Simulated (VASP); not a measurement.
# InAg3 (P4/mmm) in VASP: a series of runs

InAg3 is run at these levels: PBEsol; tasks: single point.

Program: VASP 6.6.1. These are calculated values, not measurements. Logs are shortened: lines on timing, memory, paths and dates and some standing lists are left out, and cuts for length are marked.

### Step 1. The cell of the first run

The structure is tetragonal, space group P4/mmm (No. 123). The conventional cell has a = 4.386 Å, b = 4.386 Å, c = 3.730 Å, α = 90.00°, β = 90.00°, γ = 90.00°. In (site symmetry 4/mmm) has 12 Ag at 2.88 to 3.10 Å and 2 In at 3.73 Å within 3.8 Å. Within 3.8 Å of Ag (site symmetry mmm) lie 4 In at 2.88 Å and 10 Ag at 2.88 to 3.73 Å. Ag (site symmetry 4/mmm) has 10 Ag at 2.88 to 3.73 Å and 4 In at 3.10 Å within 3.8 Å.

### Step 2. Single point, PBEsol (biaxial strain in the a-b plane: +6.0 %, then relaxed in part)

Contents of INCAR:

```
PREC = Accurate
ENCUT = 520
EDIFF = 1E-6
ISMEAR = 0
SIGMA = 0.1
LREAL = F
LASPH = T
NELM = 60
ALGO = Fast
ISIF = 2
LWAVE = F
LCHARG = T
GGA = PS
LELF = T
LVHAR = T
NBANDS = 31
```

Contents of KPOINTS:

```
Automatic mesh
0
Gamma
  12 12 12
```

Contents of POSCAR:

```
InAg3
1.0
    4.3864561607      0.0000000000      0.0000000000
    0.0000000000      4.3864561607      0.0000000000
    0.0000000000      0.0000000000      3.7300215390
In Ag
1 3
Direct
    0.0000000000      0.0000000000      0.0000000000
    0.0000000000      0.5000000000      0.5000000000
    0.5000000000      0.0000000000      0.5000000000
    0.5000000000      0.5000000000      0.0000000000
```

Potentials or basis: VASP PAW PBE potentials, release 64 (In_d, Ag).

Started as:

```console
> cat potpaw_PBE.64/In_d/POTCAR potpaw_PBE.64/Ag/POTCAR > POTCAR
> mpirun -np 1 vasp_std > vasp.out
```

OUTCAR:

```text
PREC = Accurate
   ENCUT = 520
   EDIFF = 1E-6
   ISMEAR = 0
   LREAL = F
   LASPH = T
   NELM = 60
   ISIF = 2
   GGA = PS

 ion  position               nearest neighbor table
   1  0.000  0.000  0.000-   2 2.88   3 2.88   2 2.88   3 2.88   2 2.88   2 2.88   3 2.88   3 2.88
                             4 3.10   4 3.10   4 3.10   4 3.10
   2  0.000  0.500  0.500-   1 2.88   4 2.88   1 2.88   4 2.88   1 2.88   1 2.88   4 2.88   4 2.88
                             3 3.10   3 3.10   3 3.10   3 3.10
   3  0.500  0.000  0.500-   1 2.88   4 2.88   1 2.88   4 2.88   4 2.88   4 2.88   1 2.88   1 2.88
                             2 3.10   2 3.10   2 3.10   2 3.10
   4  0.500  0.500  0.000-   2 2.88   3 2.88   2 2.88   3 2.88   3 2.88   3 2.88   2 2.88   2 2.88
                             1 3.10   1 3.10   1 3.10   1 3.10

  LATTYP: Found a simple tetragonal cell.
 ALAT       =     4.3864561607
 C/A-ratio  =     0.8503496678

  Lattice vectors:

 A1 = (   4.3864561607,   0.0000000000,   0.0000000000)
 A2 = (   0.0000000000,   4.3864561607,   0.0000000000)
 A3 = (   0.0000000000,   0.0000000000,   3.7300215390)

Analysis of symmetry for initial positions (statically):
=====================================================================
 Subroutine PRICEL returns:
 Original cell was already a primitive cell.

 Routine SETGRP: Setting up the symmetry group for a
 simple tetragonal supercell.

 Subroutine GETGRP returns: Found 16 space group operations
 (whereof 16 operations were pure point group operations)
 out of a pool of 16 trial point group operations.

The static configuration has the point symmetry D_4h.

Analysis of symmetry for dynamics (positions and initial velocities):
=====================================================================
 Subroutine PRICEL returns:
 Original cell was already a primitive cell.

 Routine SETGRP: Setting up the symmetry group for a
 simple tetragonal supercell.

 Subroutine GETGRP returns: Found 16 space group operations
 (whereof 16 operations were pure point group operations)
 out of a pool of 16 trial point group operations.

The dynamic configuration has the point symmetry D_4h.

 Subroutine INISYM returns: Found 16 space group operations
 (whereof 16 operations are pure point group operations),
 and found     1 'primitive' translations

----------------------------------------------------------------------------------------

                                     Primitive cell

  volume of cell :      71.7693

  direct lattice vectors                    reciprocal lattice vectors
     4.386456161  0.000000000  0.000000000     0.227974466  0.000000000  0.000000000
     0.000000000  4.386456161  0.000000000     0.000000000  0.227974466  0.000000000
     0.000000000  0.000000000  3.730021539     0.000000000  0.000000000  0.268094967

  length of vectors
     4.386456161  4.386456161  3.730021539     0.227974466  0.227974466  0.268094967

  position of ions in fractional coordinates (direct lattice)
     0.000000000  0.000000000  0.000000000
     0.000000000  0.500000000  0.500000000
     0.500000000  0.000000000  0.500000000
     0.500000000  0.500000000  0.000000000

  ion indices of the primitive-cell ions
   primitive index   ion index
                 1           1
                 2           2
                 3           3
                 4           4

----------------------------------------------------------------------------------------

 KPOINTS: Automatic mesh

Automatic generation of k-mesh.
 Grid dimensions read from file:
 generate k-points for:   12   12   12

 Generating k-lattice:

  Cartesian coordinates                     Fractional coordinates (reciprocal lattice)
     0.018997872  0.000000000  0.000000000     0.083333333  0.000000000  0.000000000
     0.000000000  0.018997872  0.000000000     0.000000000  0.083333333  0.000000000
     0.000000000  0.000000000  0.022341247     0.000000000  0.000000000  0.083333333

  Length of vectors
     0.018997872  0.018997872  0.022341247

  Shift w.r.t. Gamma in fractional coordinates (k-lattice)
     0.000000000  0.000000000  0.000000000

 Subroutine IBZKPT returns following result:
 ===========================================

 Found    196 irreducible k-points:

 Following reciprocal coordinates:
            Coordinates               Weight
  0.000000  0.000000  0.000000      1.000000
  0.083333  0.000000  0.000000      4.000000
  0.166667  0.000000  0.000000      4.000000
  0.250000  0.000000  0.000000      4.000000
  0.333333  0.000000  0.000000      4.000000
  0.416667  0.000000  0.000000      4.000000
[... 16 lines left out ...]
  0.333333  0.333333  0.000000      4.000000
  0.416667  0.333333  0.000000      8.000000
 [... further k-points ...]
   k-points           NKPTS =    196   k-points in BZ     NKDIM =    196   number of bands    NBANDS=     31
   number of dos      NEDOS =    301   number of ions     NIONS =      4
   total plane-waves  NPLWV =  36288
   dimension x,y,z NGX =    36 NGY =   36 NGZ =   28
   dimension x,y,z NGXF=    72 NGYF=   72 NGZF=   56
   ions per type =               1   3
   NGX,Y,Z   is equivalent  to a cutoff of  13.64, 13.64, 12.48 a.u.
   NGXF,Y,Z  is equivalent  to a cutoff of  27.29, 27.29, 24.96 a.u.
 SYSTEM =  unknown system
   PREC   = accura    normal or accurate (medium, high low for compatibility)
   ISTART =      0    job   : 0-new  1-cont  2-samecut
   ICHARG =      2    charge: 1-file 2-atom 10-const
   ISPIN  =      1    spin polarized calculation?
   LNONCOLLINEAR =      F non collinear calculations
   LSORBIT =      F    spin-orbit coupling
   LASPH  =      T    aspherical Exc in radial PAW
   ENCUT  =  520.0 eV  38.22 Ry    6.18 a.u.   8.16  8.16  6.94*2*pi/ulx,y,z
   NELM   =     60;   NELMIN=  2; NELMDL= -5     # of ELM steps
   EDIFF  = 0.1E-05   stopping-criterion for ELM
   LREAL  =      F    real-space projection
   EDIFFG = 0.1E-04   stopping-criterion for IOM
   NSW    =      0    number of steps for IOM
   IBRION =     -1    ionic relax: 0-MD 1-quasi-New 2-CG
   NFREE  =      0    steps in history (QN), initial steepest desc. (CG)
   ISIF   =      2    stress and relaxation
   ISYM   =      2    0-nonsym 1-usesym 2-fastsym
   POTIM  = 0.5000    time-step for ionic-motion
   TEBEG  =    0.0;   TEEND  =   0.0 temperature during run
   PSTRESS=    0.0 pullay stress
   NELECT =      46.0000    total number of electrons
   NUPDOWN=      -1.0000    fix difference up-down
   EMIN   =  10.00;   EMAX   =-10.00  energy-range for DOS
   EFERMI =   0.00;   METHOD = LEGACY
   ISMEAR =     0;   SIGMA  =   0.10  broadening in eV -4-tet -1-fermi 0-gaus
   EFERMI_NEDOS =   21; number of points for ismear=-14 and -15
   IALGO  =     68    algorithm
   IMIX   =      4    mixing-type and parameters
     AMIX     =   0.40;   BMIX     =  1.00
     AMIX_MAG =   1.60;   BMIX_MAG =  1.00
  volume/ion in A,a.u.               =      17.94       121.08
  Fermi-wavevector in a.u.,A,eV,Ry     =   1.411501  2.667350 27.107357  1.992335
  Thomas-Fermi vector in A             =   2.533346
   LORBIT       =      0    0 simple, 1 ext, 2 COOP (PROOUT), +10 PAW based schemes
   GGA     = PS    functional components
   LHFCALC =     F    Hartree Fock is set to
   AEXX    =    0.0000 exact exchange contribution
   IVDW    =     0    specifies the selected vdW correction
   LEPSILON=     F    determine dielectric tensor
   LRPA    =     F    only Hartree local field effects (RPA)
 non-spin polarized calculation
 RMM-DIIS sequential band-by-band and
 Gauss-broadening in eV      SIGMA  =   0.10
  energy-cutoff  :      520.00
  volume of cell :       71.77
 maximum number of plane-waves:      1956
 NGX is ok and might be reduce to    36
   NGX = 17   NGY = 17   NGZ = 13

 number of electron      45.9999996 magnetization

 Free energy of the ion-electron system (eV)
  ---------------------------------------------------
  ext. energy  EPLUGINS =         0.00000000
  ---------------------------------------------------
  free energy    TOTEN  =       -13.10178189 eV

  energy without entropy =      -13.09553118  energy(sigma->0) =      -13.09865654

 E-fermi :   9.0008     XC(G=0): -12.1890

 val. band max:        9.0005697955   @ k =   0.3333   0.0000   0.2500
 cond. band min:       9.0034047923   @ k =   0.5000   0.4167   0.5000
 fundamental gap:      0.0028349967
 Fermi energy:         9.0007505259

 k-point     1 :       0.0000    0.0000    0.0000
  band No.  band energies     occupation
      1      -5.7080      2.00000
      2      -5.6630      2.00000
      3      -5.6429      2.00000
      4      -5.6429      2.00000
      5      -5.5971      2.00000
      6      -0.3609      2.00000
[... 23 lines left out ...]
     30      18.2983      0.00000
     31      18.9487      0.00000

 k-point     2 :       0.0833    0.0000    0.0000
  band No.  band energies     occupation
      1      -5.7061      2.00000
      2      -5.6597      2.00000
      3      -5.6426      2.00000
      4      -5.6406      2.00000
      5      -5.5964      2.00000
      6      -0.3023      2.00000
[... 23 lines left out ...]
     30      18.2327      0.00000
     31      18.8092      0.00000

 k-point     3 :       0.1667    0.0000    0.0000
  band No.  band energies     occupation
      1      -5.7010      2.00000
      2      -5.6504      2.00000
      3      -5.6419      2.00000
      4      -5.6341      2.00000
      5      -5.5948      2.00000
      6      -0.1287      2.00000
[... 23 lines left out ...]
     30      17.8665      0.00000
     31      18.4918      0.00000

 k-point     4 :       0.2500    0.0000    0.0000
  band No.  band energies     occupation
      1      -5.6946      2.00000
      2      -5.6409      2.00000
      3      -5.6375      2.00000
      4      -5.6253      2.00000
      5      -5.5924      2.00000
      6       0.1518      2.00000
[... 635 lines left out ...]
     30      17.8287      0.00000
     31      19.5646      0.00000

 k-point    23 :       0.3333    0.3333    0.0000
  band No.  band energies     occupation
      1      -5.6704      2.00000
      2      -5.6152      2.00000
      3      -5.6144      2.00000
      4      -5.6020      2.00000
      5      -5.5902      2.00000
      6       1.2525      2.00000
[... 23 lines left out ...]
     30      17.9211      0.00000
     31      18.4419      0.00000

 k-point    24 :       0.4167    0.3333    0.0000
  band No.  band energies     occupation
      1      -5.6665      2.00000
      2      -5.6144      2.00000
      3      -5.6086      2.00000
      4      -5.6050      2.00000
      5      -5.5813      2.00000
      6       1.5456      2.00000
[... 23 lines left out ...]
     30      18.3239      0.00000
     31      18.8833      0.00000

 [... further k-points ...]

------------------------ aborting loop because EDIFF is reached ----------------------------------------

  FORCE on cell =-STRESS in cart. coord.  units (eV):
  Direction    XX          YY          ZZ          XY          YZ          ZX
  --------------------------------------------------------------------------------------
  -------------------------------------------------------------------------------------
  Total       -0.6539452     -0.6539452     -0.0400547      0.0000000      0.0000000     -0.0000000
  in kB      -14.5986608    -14.5986608     -0.8941796      0.0000000      0.0000000     -0.0000000
  external PRESSURE =     -10.0305004 kB  Pullay stress =       0.0000000 kB

 VOLUME and BASIS-vectors are now :
 -----------------------------------------------------------------------------
  energy-cutoff  :      520.00
  volume of cell :       71.77
      direct lattice vectors                 reciprocal lattice vectors
     4.386456161  0.000000000  0.000000000     0.227974466  0.000000000  0.000000000
     0.000000000  4.386456161  0.000000000     0.000000000  0.227974466  0.000000000
     0.000000000  0.000000000  3.730021539     0.000000000  0.000000000  0.268094967

 POSITION                                       TOTAL-FORCE (eV/Angst)
 -----------------------------------------------------------------------------------
      0.00000      0.00000      0.00000         0.000000      0.000000      0.000000
      0.00000      2.19323      1.86501         0.000000      0.000000      0.000000
      2.19323      0.00000      1.86501         0.000000      0.000000      0.000000
      2.19323      2.19323      0.00000         0.000000      0.000000      0.000000
 -----------------------------------------------------------------------------------
    total drift:                                0.000000      0.000000      0.000000

  FREE ENERGIE OF THE ION-ELECTRON SYSTEM (eV)
  ---------------------------------------------------
  free  energy   TOTEN  =       -13.1017818910 eV

  energy  without entropy=      -13.0955311828  energy(sigma->0) =      -13.09865654
```

It took 4 min on 1 thread of Intel Xeon 6975P-C (Granite Rapids), shared host; peak memory 0.47 GiB.

What came out:

```yaml
Free_energy: -13.1018 eV
Pressure: -1.0 GPa
Band_gap_on_the_k_mesh: zero (bands 23 and 24 overlap by 4.92 eV)
```

Caveat: the cell differs from its parent crystal (biaxial strain in the a-b plane: +6.0 %, then relaxed in part); the PAW data sets were made with another functional, which shifts forces and pressure a little; spin-orbit coupling is left out, which moves the levels of the heavy elements.

### Step 3. Single point, PBEsol (biaxial strain in the a-b plane: +4.0 %)

Contents of INCAR:

```
PREC = Accurate
ENCUT = 520
EDIFF = 1E-6
ISMEAR = 0
SIGMA = 0.1
LREAL = F
LASPH = T
NELM = 80
ALGO = Fast
ISIF = 2
LWAVE = F
LCHARG = F
GGA = PS
NBANDS = 31
```

Contents of KPOINTS:

```
regular mesh
0
Gamma
  12 12 12
```

Contents of POSCAR:

```
InAg3
1.0
    4.3036928369      0.0000000000      0.0000000000
    0.0000000000      4.3036928369      0.0000000000
    0.0000000000      0.0000000000      4.0388502008
In Ag
1 3
Direct
    0.0000000000      0.0000000000      0.0000000000
    0.0000000000      0.5000000000      0.5000000000
    0.5000000000      0.0000000000      0.5000000000
    0.5000000000      0.5000000000      0.0000000000
```

Potentials or basis: VASP PAW PBE potentials, release 64 (In_d, Ag).

Started as:

```console
> cat potpaw_PBE.64/In_d/POTCAR potpaw_PBE.64/Ag/POTCAR > POTCAR
> mpirun -np 1 vasp_std > vasp.out
```

Run time: 3.8 min. Hardware: 1 thread of Intel Xeon 6975P-C (Granite Rapids), shared host; peak memory 0.47 GiB.

It converged, with:

```yaml
Free_energy: -13.0788 eV
Pressure: -4.8 GPa
Band_gap_on_the_k_mesh: zero (bands 23 and 24 overlap by 4.75 eV)
```

Stress tensor (GPa, compression positive):
```
-4.94  0.00  0.00
 0.00 -4.94  0.00
 0.00  0.00 -4.41
```

Levels at points of the mesh, in eV from the Fermi level:
| k point | band 21 | band 22 | band 23 | band 24 | band 25 | band 26 |
| --- | --- | --- | --- | --- | --- | --- |
| (0.00, 0.00, 0.00) | -3.15 | -0.45 | -0.45 | 0.51 | 2.59 | 4.04 |
| (0.50, 0.00, 0.00) | -3.73 | -3.15 | 2.69 | 3.17 | 3.58 | 3.80 |
| (0.50, 0.50, 0.00) | -3.25 | -2.63 | -1.89 | -1.89 | 5.73 | 6.03 |
| (0.00, 0.00, 0.50) | -3.90 | -3.38 | 2.85 | 3.26 | 3.26 | 4.14 |
| (0.50, 0.00, 0.50) | -3.00 | -2.33 | -1.61 | -1.55 | 5.10 | 5.20 |
| (0.50, 0.50, 0.50) | -2.27 | -2.10 | -2.10 | -0.67 | -0.56 | 1.75 |

Caveat: the cell differs from its parent crystal (biaxial strain in the a-b plane: +4.0 %); the cell stands under tension; the PAW data sets were made with another functional, which shifts forces and pressure a little; spin-orbit coupling is left out, which moves the levels of the heavy elements.
